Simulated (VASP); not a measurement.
# CdAg (Pm-3m) in VASP: notebook

Aim: see how the results for CdAg move with the level of theory and the settings. Levels: PBEsol, LDA. Tasks: electric field gradients.

Program: VASP 6.6.1. These are calculated values, not measurements. Logs are shortened: lines on timing, memory, paths and dates and some standing lists are left out, and cuts for length are marked.

## Step 1: Starting point

It takes space group Pm-3m (No. 221, cubic). The conventional cell has a = 3.353 Å, b = 3.353 Å, c = 3.353 Å, α = 90.00°, β = 90.00°, γ = 90.00°. Cd (site symmetry m-3m) has 8 Ag at 2.90 Å as nearest neighbours. Ag (site symmetry m-3m) is surrounded by 8 Cd at 2.90 Å.

The cell comes from a database or a generator and needn't be the stable form of this composition.

## Step 2: Electric field gradients, PBEsol (functional pbesol, volume scaled by 0.96, PAW files)

INCAR reads:

```
SYSTEM = CdAg
PREC = Accurate
ENCUT = 520
EDIFF = 1E-8
ISMEAR = -1
SIGMA = 0.05
LREAL = .False.
LASPH = .True.
NELM = 100
ALGO = Normal
ISIF = 2
LWAVE = .False.
LCHARG = .False.
GGA = PS
LEFG = .True.
NBANDS = 18
```

KPOINTS reads:

```
Automatic mesh
0
Gamma
  11 11 11
  0 0 0
```

POSCAR reads:

```
CdAg
1.0
    3.3074039656      0.0000000000      0.0000000000
    0.0000000000      3.3074039656      0.0000000000
    0.0000000000      0.0000000000      3.3074039656
Cd Ag
1 1
Direct
    0.5000000000      0.5000000000      0.5000000000
    0.0000000000      0.0000000000      0.0000000000
```

Potentials or basis: VASP PAW PBE potentials, release 64 (Cd, Ag).

Started as:

```
> cat potpaw_PBE.64/Cd/POTCAR potpaw_PBE.64/Ag/POTCAR > POTCAR
> mpirun -np 1 vasp_std > vasp.out
```

OUTCAR:

```text
SYSTEM = CdAg
   PREC = Accurate
   ENCUT = 520
   EDIFF = 1E-8
   ISMEAR = -1
   LREAL = .False.
   LASPH = .True.
   NELM = 100
   ISIF = 2
   GGA = PS

 ion  position               nearest neighbor table
   1  0.500  0.500  0.500-   2 2.86   2 2.86   2 2.86   2 2.86   2 2.86   2 2.86   2 2.86   2 2.86

   2  0.000  0.000  0.000-   1 2.86   1 2.86   1 2.86   1 2.86   1 2.86   1 2.86   1 2.86   1 2.86

  LATTYP: Found a simple cubic cell.
 ALAT       =     3.3074039656

  Lattice vectors:

 A1 = (   3.3074039656,   0.0000000000,   0.0000000000)
 A2 = (   0.0000000000,   3.3074039656,   0.0000000000)
 A3 = (   0.0000000000,   0.0000000000,   3.3074039656)

Analysis of symmetry for initial positions (statically):
=====================================================================
 Subroutine PRICEL returns:
 Original cell was already a primitive cell.

 Routine SETGRP: Setting up the symmetry group for a
 simple cubic supercell.

 Subroutine GETGRP returns: Found 48 space group operations
 (whereof 48 operations were pure point group operations)
 out of a pool of 48 trial point group operations.

The static configuration has the point symmetry O_h .

Analysis of symmetry for dynamics (positions and initial velocities):
=====================================================================
 Subroutine PRICEL returns:
 Original cell was already a primitive cell.

 Routine SETGRP: Setting up the symmetry group for a
 simple cubic supercell.

 Subroutine GETGRP returns: Found 48 space group operations
 (whereof 48 operations were pure point group operations)
 out of a pool of 48 trial point group operations.

The dynamic configuration has the point symmetry O_h .

 Subroutine INISYM returns: Found 48 space group operations
 (whereof 48 operations are pure point group operations),
 and found     1 'primitive' translations

----------------------------------------------------------------------------------------

                                     Primitive cell

  volume of cell :      36.1794

  direct lattice vectors                    reciprocal lattice vectors
     3.307403966  0.000000000  0.000000000     0.302351938  0.000000000  0.000000000
     0.000000000  3.307403966  0.000000000     0.000000000  0.302351938  0.000000000
     0.000000000  0.000000000  3.307403966     0.000000000  0.000000000  0.302351938

  length of vectors
     3.307403966  3.307403966  3.307403966     0.302351938  0.302351938  0.302351938

  position of ions in fractional coordinates (direct lattice)
     0.500000000  0.500000000  0.500000000
     0.000000000  0.000000000  0.000000000

  ion indices of the primitive-cell ions
   primitive index   ion index
                 1           1
                 2           2

----------------------------------------------------------------------------------------

 KPOINTS: Automatic mesh

Automatic generation of k-mesh.
 Grid dimensions read from file:
 generate k-points for:   11   11   11

 Generating k-lattice:

  Cartesian coordinates                     Fractional coordinates (reciprocal lattice)
     0.027486540  0.000000000  0.000000000     0.090909091  0.000000000  0.000000000
     0.000000000  0.027486540  0.000000000     0.000000000  0.090909091  0.000000000
     0.000000000  0.000000000  0.027486540     0.000000000  0.000000000  0.090909091

  Length of vectors
     0.027486540  0.027486540  0.027486540

  Shift w.r.t. Gamma in fractional coordinates (k-lattice)
     0.000000000  0.000000000  0.000000000

 Subroutine IBZKPT returns following result:
 ===========================================

 Found     56 irreducible k-points:

 Following reciprocal coordinates:
            Coordinates               Weight
  0.000000  0.000000  0.000000      1.000000
  0.090909  0.000000  0.000000      6.000000
  0.181818  0.000000  0.000000      6.000000
  0.272727  0.000000  0.000000      6.000000
  0.363636  0.000000  0.000000      6.000000
  0.454545  0.000000  0.000000      6.000000
[... 16 lines left out ...]
  0.181818  0.090909  0.090909     24.000000
  0.272727  0.090909  0.090909     24.000000
 [... further k-points ...]
   k-points           NKPTS =     56   k-points in BZ     NKDIM =     56   number of bands    NBANDS=     18
   number of dos      NEDOS =    301   number of ions     NIONS =      2
   total plane-waves  NPLWV =  21952
   dimension x,y,z NGX =    28 NGY =   28 NGZ =   28
   dimension x,y,z NGXF=    56 NGYF=   56 NGZF=   56
   ions per type =               1   1
   NGX,Y,Z   is equivalent  to a cutoff of  14.07, 14.07, 14.07 a.u.
   NGXF,Y,Z  is equivalent  to a cutoff of  28.15, 28.15, 28.15 a.u.
 SYSTEM =  CdAg
   PREC   = accura    normal or accurate (medium, high low for compatibility)
   ISTART =      0    job   : 0-new  1-cont  2-samecut
   ICHARG =      2    charge: 1-file 2-atom 10-const
   ISPIN  =      1    spin polarized calculation?
   LNONCOLLINEAR =      F non collinear calculations
   LSORBIT =      F    spin-orbit coupling
   LASPH  =      T    aspherical Exc in radial PAW
   ENCUT  =  520.0 eV  38.22 Ry    6.18 a.u.   6.15  6.15  6.15*2*pi/ulx,y,z
   NELM   =    100;   NELMIN=  2; NELMDL= -5     # of ELM steps
   EDIFF  = 0.1E-07   stopping-criterion for ELM
   LREAL  =      F    real-space projection
   EDIFFG = 0.1E-06   stopping-criterion for IOM
   NSW    =      0    number of steps for IOM
   IBRION =     -1    ionic relax: 0-MD 1-quasi-New 2-CG
   NFREE  =      0    steps in history (QN), initial steepest desc. (CG)
   ISIF   =      2    stress and relaxation
   ISYM   =      2    0-nonsym 1-usesym 2-fastsym
   POTIM  = 0.5000    time-step for ionic-motion
   TEBEG  =    0.0;   TEEND  =   0.0 temperature during run
   PSTRESS=    0.0 pullay stress
   NELECT =      23.0000    total number of electrons
   NUPDOWN=      -1.0000    fix difference up-down
   EMIN   =  10.00;   EMAX   =-10.00  energy-range for DOS
   EFERMI =   0.00;   METHOD = LEGACY
   ISMEAR =    -1;   SIGMA  =   0.05  broadening in eV -4-tet -1-fermi 0-gaus
   EFERMI_NEDOS =   21; number of points for ismear=-14 and -15
   IALGO  =     38    algorithm
   IMIX   =      4    mixing-type and parameters
     AMIX     =   0.40;   BMIX     =  1.00
     AMIX_MAG =   1.60;   BMIX_MAG =  1.00
  volume/ion in A,a.u.               =      18.09       122.08
  Fermi-wavevector in a.u.,A,eV,Ry     =   1.407657  2.660086 26.959923  1.981498
  Thomas-Fermi vector in A             =   2.529894
   LORBIT       =      0    0 simple, 1 ext, 2 COOP (PROOUT), +10 PAW based schemes
   GGA     = PS    functional components
   LHFCALC =     F    Hartree Fock is set to
   AEXX    =    0.0000 exact exchange contribution
   IVDW    =     0    specifies the selected vdW correction
   LEPSILON=     F    determine dielectric tensor
   LRPA    =     F    only Hartree local field effects (RPA)
 non-spin polarized calculation
  energy-cutoff  :      520.00
  volume of cell :       36.18
 maximum number of plane-waves:       987
 NGX is ok and might be reduce to    28
   NGX = 13   NGY = 13   NGZ = 13

 number of electron      23.0000005 magnetization

 Free energy of the ion-electron system (eV)
  ---------------------------------------------------
  ext. energy  EPLUGINS =         0.00000000
  ---------------------------------------------------
  free energy    TOTEN  =        -4.65806285 eV

  energy without entropy =       -4.65394145  energy(sigma->0) =       -4.65600215

 E-fermi :   5.8177     XC(G=0): -12.1422

 val. band max:        5.7929535575   @ k =   0.4545   0.3636   0.3636
 cond. band min:       5.8710028659   @ k =   0.4545   0.4545   0.2727
 fundamental gap:      0.0780493084
 Fermi energy:         5.8176615564

 k-point     1 :       0.0000    0.0000    0.0000
  band No.  band energies     occupation
      1      -3.5835      2.00000
      2      -3.5835      2.00000
      3      -3.1124      2.00000
      4      -2.8310      2.00000
      5      -2.8310      2.00000
      6      -2.8310      2.00000
[... 10 lines left out ...]
     17      16.8343      0.00000
     18      22.8834      0.00000
[... 463 lines left out ...]
 k-point    24 :       0.2727    0.0909    0.0909
  band No.  band energies     occupation
      1      -3.3817      2.00000
      2      -3.2217      2.00000
      3      -3.0058      2.00000
      4      -2.9418      2.00000
      5      -2.8011      2.00000
      6      -1.6520      2.00000
[... 10 lines left out ...]
     17      18.7893      0.00000
     18      18.9227      0.00000

 [... further k-points ...]

------------------------ aborting loop because EDIFF is reached ----------------------------------------

  FORCE on cell =-STRESS in cart. coord.  units (eV):
  Direction    XX          YY          ZZ          XY          YZ          ZX
  --------------------------------------------------------------------------------------
  -------------------------------------------------------------------------------------
  Total        0.0791323      0.0791323      0.0791323     -0.0000000     -0.0000000     -0.0000000
  in kB        3.5043105      3.5043105      3.5043105     -0.0000000     -0.0000000     -0.0000000
  external PRESSURE =       3.5043105 kB  Pullay stress =       0.0000000 kB

 VOLUME and BASIS-vectors are now :
 -----------------------------------------------------------------------------
  energy-cutoff  :      520.00
  volume of cell :       36.18
      direct lattice vectors                 reciprocal lattice vectors
     3.307403966  0.000000000  0.000000000     0.302351938  0.000000000  0.000000000
     0.000000000  3.307403966  0.000000000     0.000000000  0.302351938  0.000000000
     0.000000000  0.000000000  3.307403966     0.000000000  0.000000000  0.302351938

 POSITION                                       TOTAL-FORCE (eV/Angst)
 -----------------------------------------------------------------------------------
      1.65370      1.65370      1.65370         0.000000      0.000000      0.000000
      0.00000      0.00000      0.00000         0.000000      0.000000      0.000000
 -----------------------------------------------------------------------------------
    total drift:                                0.000000      0.000000      0.000000

  FREE ENERGIE OF THE ION-ELECTRON SYSTEM (eV)
  ---------------------------------------------------
  free  energy   TOTEN  =        -4.6580628521 eV

  energy  without entropy=       -4.6539414467  energy(sigma->0) =       -4.65600215

 Electric field gradients (V/A^2)
---------------------------------------------------------------------
 ion       V_xx      V_yy      V_zz      V_xy      V_xz      V_yz
---------------------------------------------------------------------
   1       0.000     0.000     0.000    -0.000     0.000    -0.000
   2      -0.000    -0.000    -0.000    -0.000    -0.000    -0.000
---------------------------------------------------------------------

 Electric field gradients after diagonalization (V/A^2)
 (convention: |V_zz| > |V_xx| > |V_yy|)
----------------------------------------------------------------------
 ion       V_xx      V_yy      V_zz     asymmetry (V_yy - V_xx)/ V_zz
----------------------------------------------------------------------
   1       0.000     0.000     0.000      -0.508
   2      -0.000    -0.000    -0.000      -0.023
----------------------------------------------------------------------

           NMR quadrupolar parameters

 Cq : quadrupolar parameter    Cq=e*Q*V_zz/h
 eta: asymmetry parameters     (V_yy - V_xx)/ V_zz
 Q  : nuclear electric quadrupole moment in mb (millibarn)
----------------------------------------------------------------------
 ion       Cq(MHz)       eta       Q (mb)
----------------------------------------------------------------------
   1       0.000      -0.508       1.000
   2      -0.000      -0.023       1.000
----------------------------------------------------------------------
```

It took 30 s on 1 thread of Intel Xeon Platinum 8259CL at 2.50GHz (Skylake/Cascade Lake), shared host; peak memory 0.18 GiB.

Results:

* Free energy: -4.6581 eV
* Pressure: 0.4 GPa
* Band gap on the k mesh: none (metal or under the smearing width)

Levels at points of the mesh, in eV from the Fermi level:
```
           k point  band 9  band 10  band 11  band 12  band 13  band 14
(0.00, 0.00, 0.00)   -4.27    -4.27    -4.27     5.12     5.12     5.12
```

Electric field gradients, principal values (V/Å²):
| atom | Vxx | Vyy | Vzz |
| --- | --- | --- | --- |
| 1 Cd | 0.000 | 0.000 | 0.000 |
| 2 Ag | 0.000 | 0.000 | 0.000 |

Caveat: the PAW data sets were made with another functional, which shifts forces and pressure a little.

## Step 3: Electric field gradients, LDA

INCAR reads:

```
  ALGO = Normal
  EDIFF = 1E-8
  ENCUT = 520
  ISIF = 2
  ISMEAR = -1
  LASPH = T
  LCHARG = F
  LEFG = T
  LREAL = F
  LWAVE = F
  NBANDS = 18
  NELM = 100
  PREC = Accurate
  SIGMA = 0.05
```

KPOINTS reads:

```
k-points
0
Gamma
  11 11 11
```

POSCAR reads:

```
CdAg
1.0
    3.3527165000      0.0000000000      0.0000000000
    0.0000000000      3.3527165000      0.0000000000
    0.0000000000      0.0000000000      3.3527165000
Cd Ag
1 1
Direct
    0.5000000000      0.5000000000      0.5000000000
    0.0000000000      0.0000000000      0.0000000000
```

Potentials or basis: VASP PAW LDA potentials, release 64 (Cd, Ag).

Started as:

```
> cat potpaw_LDA.64/Cd/POTCAR potpaw_LDA.64/Ag/POTCAR > POTCAR
> mpirun -np 1 vasp_std > vasp.out
```

OUTCAR:

```text
EDIFF = 1E-8
   ENCUT = 520
   ISIF = 2
   ISMEAR = -1
   LASPH = T
   LREAL = F
   NELM = 100
   PREC = Accurate

 ion  position               nearest neighbor table
   1  0.500  0.500  0.500-   2 2.90   2 2.90   2 2.90   2 2.90   2 2.90   2 2.90   2 2.90   2 2.90

   2  0.000  0.000  0.000-   1 2.90   1 2.90   1 2.90   1 2.90   1 2.90   1 2.90   1 2.90   1 2.90

  LATTYP: Found a simple cubic cell.
 ALAT       =     3.3527165000

  Lattice vectors:

 A1 = (   3.3527165000,   0.0000000000,   0.0000000000)
 A2 = (   0.0000000000,   3.3527165000,   0.0000000000)
 A3 = (   0.0000000000,   0.0000000000,   3.3527165000)

Analysis of symmetry for initial positions (statically):
=====================================================================
 Subroutine PRICEL returns:
 Original cell was already a primitive cell.

 Routine SETGRP: Setting up the symmetry group for a
 simple cubic supercell.
[... 693 lines left out ...]
  energy-cutoff  :      520.00
  volume of cell :       37.69
      direct lattice vectors                 reciprocal lattice vectors
     3.352716500  0.000000000  0.000000000     0.298265600  0.000000000  0.000000000
     0.000000000  3.352716500  0.000000000     0.000000000  0.298265600  0.000000000
     0.000000000  0.000000000  3.352716500     0.000000000  0.000000000  0.298265600

 POSITION                                       TOTAL-FORCE (eV/Angst)
 -----------------------------------------------------------------------------------
      1.67636      1.67636      1.67636         0.000000      0.000000      0.000000
      0.00000      0.00000      0.00000         0.000000      0.000000      0.000000
 -----------------------------------------------------------------------------------
    total drift:                                0.000000      0.000000      0.000000

  FREE ENERGIE OF THE ION-ELECTRON SYSTEM (eV)
  ---------------------------------------------------
  free  energy   TOTEN  =        -5.3978181188 eV

  energy  without entropy=       -5.3932252872  energy(sigma->0) =       -5.39552170

 Electric field gradients (V/A^2)
---------------------------------------------------------------------
 ion       V_xx      V_yy      V_zz      V_xy      V_xz      V_yz
---------------------------------------------------------------------
   1      -0.000    -0.000     0.000    -0.000     0.000     0.000
   2       0.000    -0.000    -0.000    -0.000     0.000     0.000
---------------------------------------------------------------------

 Electric field gradients after diagonalization (V/A^2)
 (convention: |V_zz| > |V_xx| > |V_yy|)
----------------------------------------------------------------------
 ion       V_xx      V_yy      V_zz     asymmetry (V_yy - V_xx)/ V_zz
----------------------------------------------------------------------
   1      -0.000    -0.000     0.000       0.101
   2       0.000    -0.000    -0.000       0.436
----------------------------------------------------------------------

           NMR quadrupolar parameters

 Cq : quadrupolar parameter    Cq=e*Q*V_zz/h
 eta: asymmetry parameters     (V_yy - V_xx)/ V_zz
 Q  : nuclear electric quadrupole moment in mb (millibarn)
----------------------------------------------------------------------
 ion       Cq(MHz)       eta       Q (mb)
----------------------------------------------------------------------
   1       0.000       0.101       1.000
   2      -0.000       0.436       1.000
----------------------------------------------------------------------
```

Run time: 28 s. Hardware: 1 thread of Intel Xeon Platinum 8259CL at 2.50GHz (Skylake/Cascade Lake), shared host; peak memory 0.16 GiB.

What came out:

* Free energy: -5.3978 eV
* Pressure: -6.8 GPa
* Band gap on the k mesh: none (metal or under the smearing width)

Electric field gradients, principal values (V/Å²):
```
atom    Vxx    Vyy    Vzz
1 Cd  0.000  0.000  0.000
2 Ag  0.000  0.000  0.000
```
